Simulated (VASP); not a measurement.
# HgPd (P4/mmm) in VASP: single point with PBEsol

Aim: the single point of HgPd with PBEsol.

Everything below comes from runs of VASP 6.6.1. Logs are shortened: lines on timing, memory, paths and dates and some standing lists are left out, and cuts for length are marked.

### Step 1. The cell of the first run

It takes space group P4/mmm (No. 123, tetragonal). Conventional cell: a = 3.030 Å, b = 3.030 Å, c = 3.692 Å, α = 90.00°, β = 90.00°, γ = 90.00°. Hg (site symmetry 4/mmm) has 8 Pd at 2.83 Å and 6 Hg at 3.03 to 3.69 Å within 3.7 Å. Pd (site symmetry 4/mmm) has 8 Hg at 2.83 Å and 6 Pd at 3.03 to 3.69 Å within 3.7 Å.

### Step 2. Single point, PBEsol

File INCAR:

```
  PREC = Accurate
  ENCUT = 500
  EDIFF = 1E-6
  ISMEAR = 0
  SIGMA = 0.15
  LREAL = F
  LASPH = T
  NELM = 120
  ALGO = Normal
  ISIF = 2
  LWAVE = F
  LCHARG = F
  GGA = PS
  NBANDS = 18
  GGA_COMPAT = F
```

File KPOINTS:

```
Automatic mesh
0
Gamma
  18 18 14
```

File POSCAR:

```
HgPd
1.0
    3.0299525574      0.0000000000      0.0000000000
    0.0000000000      3.0299525574      0.0000000000
    0.0000000000      0.0000000000      3.6920000000
Hg Pd
1 1
Direct
    0.0000000000      0.0000000000      0.0000000000
    0.5000000000      0.5000000000      0.5000000000
```

Potentials or basis: VASP PAW PBE potentials, release 64 (Hg, Pd).

Started as:

```sh
$ cat potpaw_PBE.64/Hg/POTCAR potpaw_PBE.64/Pd/POTCAR > POTCAR
$ mpirun -np 1 vasp_std > vasp.out
```

OUTCAR:

```text
PREC = Accurate
   ENCUT = 500
   EDIFF = 1E-6
   ISMEAR = 0
   LREAL = F
   LASPH = T
   NELM = 120
   ISIF = 2
   GGA = PS

 ion  position               nearest neighbor table
   1  0.000  0.000  0.000-   2 2.83   2 2.83   2 2.83   2 2.83   2 2.83   2 2.83   2 2.83   2 2.83

   2  0.500  0.500  0.500-   1 2.83   1 2.83   1 2.83   1 2.83   1 2.83   1 2.83   1 2.83   1 2.83

  LATTYP: Found a simple tetragonal cell.
 ALAT       =     3.0299525574
 C/A-ratio  =     1.2185009270

  Lattice vectors:

 A1 = (   3.0299525574,   0.0000000000,   0.0000000000)
 A2 = (   0.0000000000,   3.0299525574,   0.0000000000)
 A3 = (   0.0000000000,   0.0000000000,   3.6920000000)

Analysis of symmetry for initial positions (statically):
=====================================================================
 Subroutine PRICEL returns:
 Original cell was already a primitive cell.

 Routine SETGRP: Setting up the symmetry group for a
 simple tetragonal supercell.

 Subroutine GETGRP returns: Found 16 space group operations
 (whereof 16 operations were pure point group operations)
 out of a pool of 16 trial point group operations.

The static configuration has the point symmetry D_4h.

Analysis of symmetry for dynamics (positions and initial velocities):
=====================================================================
 Subroutine PRICEL returns:
 Original cell was already a primitive cell.

 Routine SETGRP: Setting up the symmetry group for a
 simple tetragonal supercell.

 Subroutine GETGRP returns: Found 16 space group operations
 (whereof 16 operations were pure point group operations)
 out of a pool of 16 trial point group operations.

The dynamic configuration has the point symmetry D_4h.

 Subroutine INISYM returns: Found 16 space group operations
 (whereof 16 operations are pure point group operations),
 and found     1 'primitive' translations

----------------------------------------------------------------------------------------

                                     Primitive cell

  volume of cell :      33.8948

  direct lattice vectors                    reciprocal lattice vectors
     3.029952557  0.000000000  0.000000000     0.330038171  0.000000000  0.000000000
     0.000000000  3.029952557  0.000000000     0.000000000  0.330038171  0.000000000
     0.000000000  0.000000000  3.692000000     0.000000000  0.000000000  0.270855905

  length of vectors
     3.029952557  3.029952557  3.692000000     0.330038171  0.330038171  0.270855905

  position of ions in fractional coordinates (direct lattice)
     0.000000000  0.000000000  0.000000000
     0.500000000  0.500000000  0.500000000

  ion indices of the primitive-cell ions
   primitive index   ion index
                 1           1
                 2           2

----------------------------------------------------------------------------------------

 KPOINTS: Automatic mesh

Automatic generation of k-mesh.
 Grid dimensions read from file:
 generate k-points for:   18   18   14

 Generating k-lattice:

  Cartesian coordinates                     Fractional coordinates (reciprocal lattice)
     0.018335454  0.000000000  0.000000000     0.055555556  0.000000000  0.000000000
     0.000000000  0.018335454  0.000000000     0.000000000  0.055555556  0.000000000
     0.000000000  0.000000000  0.019346850     0.000000000  0.000000000  0.071428571

  Length of vectors
     0.018335454  0.018335454  0.019346850

  Shift w.r.t. Gamma in fractional coordinates (k-lattice)
     0.000000000  0.000000000  0.000000000

 Subroutine IBZKPT returns following result:
 ===========================================

 Found    440 irreducible k-points:

 Following reciprocal coordinates:
            Coordinates               Weight
  0.000000  0.000000  0.000000      1.000000
  0.055556  0.000000  0.000000      4.000000
  0.111111  0.000000  0.000000      4.000000
  0.166667  0.000000  0.000000      4.000000
  0.222222  0.000000  0.000000      4.000000
  0.277778  0.000000  0.000000      4.000000
[... 16 lines left out ...]
  0.277778  0.111111  0.000000      8.000000
  0.333333  0.111111  0.000000      8.000000
 [... further k-points ...]
   k-points           NKPTS =    440   k-points in BZ     NKDIM =    440   number of bands    NBANDS=     18
   number of dos      NEDOS =    301   number of ions     NIONS =      2
   total plane-waves  NPLWV =  16128
   dimension x,y,z NGX =    24 NGY =   24 NGZ =   28
   dimension x,y,z NGXF=    48 NGYF=   48 NGZF=   56
   ions per type =               1   1
   NGX,Y,Z   is equivalent  to a cutoff of  13.17, 13.17, 12.61 a.u.
   NGXF,Y,Z  is equivalent  to a cutoff of  26.34, 26.34, 25.22 a.u.
 SYSTEM =  unknown system
   PREC   = accura    normal or accurate (medium, high low for compatibility)
   ISTART =      0    job   : 0-new  1-cont  2-samecut
   ICHARG =      2    charge: 1-file 2-atom 10-const
   ISPIN  =      1    spin polarized calculation?
   LNONCOLLINEAR =      F non collinear calculations
   LSORBIT =      F    spin-orbit coupling
   LASPH  =      T    aspherical Exc in radial PAW
   ENCUT  =  500.0 eV  36.75 Ry    6.06 a.u.   5.52  5.52  6.73*2*pi/ulx,y,z
   NELM   =    120;   NELMIN=  2; NELMDL= -5     # of ELM steps
   EDIFF  = 0.1E-05   stopping-criterion for ELM
   LREAL  =      F    real-space projection
   EDIFFG = 0.1E-04   stopping-criterion for IOM
   NSW    =      0    number of steps for IOM
   IBRION =     -1    ionic relax: 0-MD 1-quasi-New 2-CG
   NFREE  =      0    steps in history (QN), initial steepest desc. (CG)
   ISIF   =      2    stress and relaxation
   ISYM   =      2    0-nonsym 1-usesym 2-fastsym
   POTIM  = 0.5000    time-step for ionic-motion
   TEBEG  =    0.0;   TEEND  =   0.0 temperature during run
   PSTRESS=    0.0 pullay stress
   NELECT =      22.0000    total number of electrons
   NUPDOWN=      -1.0000    fix difference up-down
   EMIN   =  10.00;   EMAX   =-10.00  energy-range for DOS
   EFERMI =   0.00;   METHOD = LEGACY
   ISMEAR =     0;   SIGMA  =   0.15  broadening in eV -4-tet -1-fermi 0-gaus
   EFERMI_NEDOS =   21; number of points for ismear=-14 and -15
   IALGO  =     38    algorithm
   IMIX   =      4    mixing-type and parameters
     AMIX     =   0.40;   BMIX     =  1.00
     AMIX_MAG =   1.60;   BMIX_MAG =  1.00
  volume/ion in A,a.u.               =      16.95       114.37
  Fermi-wavevector in a.u.,A,eV,Ry     =   1.417440  2.678573 27.335947  2.009135
  Thomas-Fermi vector in A             =   2.538670
   LORBIT       =      0    0 simple, 1 ext, 2 COOP (PROOUT), +10 PAW based schemes
   GGA     = PS    functional components
   LHFCALC =     F    Hartree Fock is set to
   AEXX    =    0.0000 exact exchange contribution
   IVDW    =     0    specifies the selected vdW correction
   LEPSILON=     F    determine dielectric tensor
   LRPA    =     F    only Hartree local field effects (RPA)
 non-spin polarized calculation
 Gauss-broadening in eV      SIGMA  =   0.15
  energy-cutoff  :      500.00
  volume of cell :       33.89
 maximum number of plane-waves:       894
 NGX is ok and might be reduce to    24
   NGX = 11   NGY = 11   NGZ = 13

 number of electron      21.9999999 magnetization

 Free energy of the ion-electron system (eV)
  ---------------------------------------------------
  ext. energy  EPLUGINS =         0.00000000
  ---------------------------------------------------
  free energy    TOTEN  =        -6.98452992 eV

  energy without entropy =       -6.97788448  energy(sigma->0) =       -6.98120720

 E-fermi :   6.7971     XC(G=0): -12.7327

 val. band max:        6.7908232873   @ k =   0.3333   0.3333   0.3571
 cond. band min:       6.8178428930   @ k =   0.3333   0.2222   0.5000
 fundamental gap:      0.0270196057
 Fermi energy:         6.7971368953

 k-point     1 :       0.0000    0.0000    0.0000
  band No.  band energies     occupation
      1      -3.0063      2.00000
      2      -1.7813      2.00000
      3      -1.4940      2.00000
      4      -0.1903      2.00000
      5      -0.1903      2.00000
      6       0.3000      2.00000
[... 10 lines left out ...]
     17      22.4369      0.00000
     18      23.0996      0.00000

 k-point     2 :       0.0556    0.0000    0.0000
  band No.  band energies     occupation
      1      -2.9426      2.00000
      2      -1.7524      2.00000
      3      -1.4715      2.00000
      4      -0.2105      2.00000
      5      -0.1808      2.00000
      6       0.2812      2.00000
[... 10 lines left out ...]
     17      22.4948      0.00000
     18      23.2620      0.00000

 k-point     3 :       0.1111    0.0000    0.0000
  band No.  band energies     occupation
      1      -2.7577      2.00000
      2      -1.6662      2.00000
      3      -1.4026      2.00000
      4      -0.2681      2.00000
      5      -0.1530      2.00000
      6       0.2275      2.00000
[... 10 lines left out ...]
     17      22.6402      0.00000
     18      24.0366      0.00000

 k-point     4 :       0.1667    0.0000    0.0000
  band No.  band energies     occupation
      1      -2.4741      2.00000
      2      -1.5224      2.00000
      3      -1.2818      2.00000
      4      -0.3551      2.00000
      5      -0.1097      2.00000
      6       0.1464      2.00000
[... 10 lines left out ...]
     17      22.7629      0.00000
     18      23.1882      0.00000

 k-point     5 :       0.2222    0.0000    0.0000
  band No.  band energies     occupation
      1      -2.1462      2.00000
      2      -1.3221      2.00000
      3      -1.0811      2.00000
      4      -0.4600      2.00000
      5      -0.0552      2.00000
      6       0.0487      2.00000
[... 10 lines left out ...]
     17      22.2344      0.00000
     18      22.6206      0.00000

 k-point     6 :       0.2778    0.0000    0.0000
  band No.  band energies     occupation
      1      -1.8595      2.00000
      2      -1.1107      2.00000
      3      -0.7073      2.00000
      4      -0.5694      2.00000
      5      -0.0532      2.00000
      6       0.0046      2.00000
[... 10 lines left out ...]
     17      22.0091      0.00000
     18      22.1357      0.00000

 k-point     7 :       0.3333    0.0000    0.0000
  band No.  band energies     occupation
      1      -1.6591      2.00000
      2      -0.9317      2.00000
      3      -0.6703      2.00000
      4      -0.1471      2.00000
      5      -0.1213      2.00000
      6       0.0624      2.00000
[... 10 lines left out ...]
     17      21.0430      0.00000
     18      22.0765      0.00000

 k-point     8 :       0.3889    0.0000    0.0000
  band No.  band energies     occupation
      1      -1.5295      2.00000
      2      -0.7894      2.00000
      3      -0.7513      2.00000
      4      -0.2224      2.00000
      5       0.1110      2.00000
      6       0.6018      2.00000
[... 10 lines left out ...]
     17      19.9132      0.00000
     18      22.0726      0.00000
[... 229 lines left out ...]
     17      20.4453      0.00000
     18      21.2938      0.00000

 k-point    20 :       0.1111    0.1111    0.0000
  band No.  band energies     occupation
      1      -2.5054      2.00000
      2      -1.5513      2.00000
      3      -1.3292      2.00000
      4      -0.3185      2.00000
      5      -0.1661      2.00000
      6       0.1513      2.00000
[... 10 lines left out ...]
     17      23.7691      0.00000
     18      24.0893      0.00000

 k-point    21 :       0.1667    0.1111    0.0000
  band No.  band energies     occupation
      1      -2.2183      2.00000
      2      -1.4103      2.00000
      3      -1.2304      2.00000
      4      -0.3980      2.00000
      5      -0.1581      2.00000
      6       0.0702      2.00000
[... 10 lines left out ...]
     17      23.3505      0.00000
     18      23.9508      0.00000

 k-point    22 :       0.2222    0.1111    0.0000
  band No.  band energies     occupation
      1      -1.8902      2.00000
      2      -1.2322      2.00000
      3      -1.0493      2.00000
      4      -0.5023      2.00000
      5      -0.1407      2.00000
      6      -0.0126      2.00000
[... 10 lines left out ...]
     17      22.9239      0.00000
     18      23.9599      0.00000

 k-point    23 :       0.2778    0.1111    0.0000
  band No.  band energies     occupation
      1      -1.6113      2.00000
      2      -1.0707      2.00000
      3      -0.7330      2.00000
      4      -0.6140      2.00000
      5      -0.1208      2.00000
      6      -0.0291      2.00000
[... 10 lines left out ...]
     17      22.1874      0.00000
     18      23.2583      0.00000

 k-point    24 :       0.3333    0.1111    0.0000
  band No.  band energies     occupation
      1      -1.4174      2.00000
      2      -0.9306      2.00000
      3      -0.7178      2.00000
      4      -0.5244      2.00000
      5      -0.1028      2.00000
      6       0.2717      2.00000
[... 10 lines left out ...]
     17      21.1341      0.00000
     18      22.2266      0.00000

 [... further k-points ...]

------------------------ aborting loop because EDIFF is reached ----------------------------------------

  FORCE on cell =-STRESS in cart. coord.  units (eV):
  Direction    XX          YY          ZZ          XY          YZ          ZX
  --------------------------------------------------------------------------------------
  -------------------------------------------------------------------------------------
  Total        0.1845946      0.1845946      0.3288275      0.0000000      0.0000000      0.0000000
  in kB        8.7256199      8.7256199     15.5433784      0.0000000      0.0000000      0.0000000
  external PRESSURE =      10.9982061 kB  Pullay stress =       0.0000000 kB

 VOLUME and BASIS-vectors are now :
 -----------------------------------------------------------------------------
  energy-cutoff  :      500.00
  volume of cell :       33.89
      direct lattice vectors                 reciprocal lattice vectors
     3.029952557  0.000000000  0.000000000     0.330038171  0.000000000  0.000000000
     0.000000000  3.029952557  0.000000000     0.000000000  0.330038171  0.000000000
     0.000000000  0.000000000  3.692000000     0.000000000  0.000000000  0.270855905

 POSITION                                       TOTAL-FORCE (eV/Angst)
 -----------------------------------------------------------------------------------
      0.00000      0.00000      0.00000         0.000000      0.000000      0.000000
      1.51498      1.51498      1.84600         0.000000      0.000000      0.000000
 -----------------------------------------------------------------------------------
    total drift:                                0.000000      0.000000     -0.000000

  FREE ENERGIE OF THE ION-ELECTRON SYSTEM (eV)
  ---------------------------------------------------
  free  energy   TOTEN  =        -6.9845299190 eV

  energy  without entropy=       -6.9778844798  energy(sigma->0) =       -6.98120720
```

Run time: 3.6 min. Hardware: 1 thread of Intel Xeon 8481C, shared host; peak memory 0.37 GiB.

What came out:

```
Free energy            : -6.9845 eV
Pressure               : 1.1 GPa
Band gap on the k mesh : zero (bands 11 and 12 overlap by 3.82 eV)
```

Caveat: the PAW data sets were made with another functional, which shifts forces and pressure a little; spin-orbit coupling is left out, which moves the levels of the heavy elements.

The gap in the log of VASP goes by the Fermi energy; the results here count the filled bands.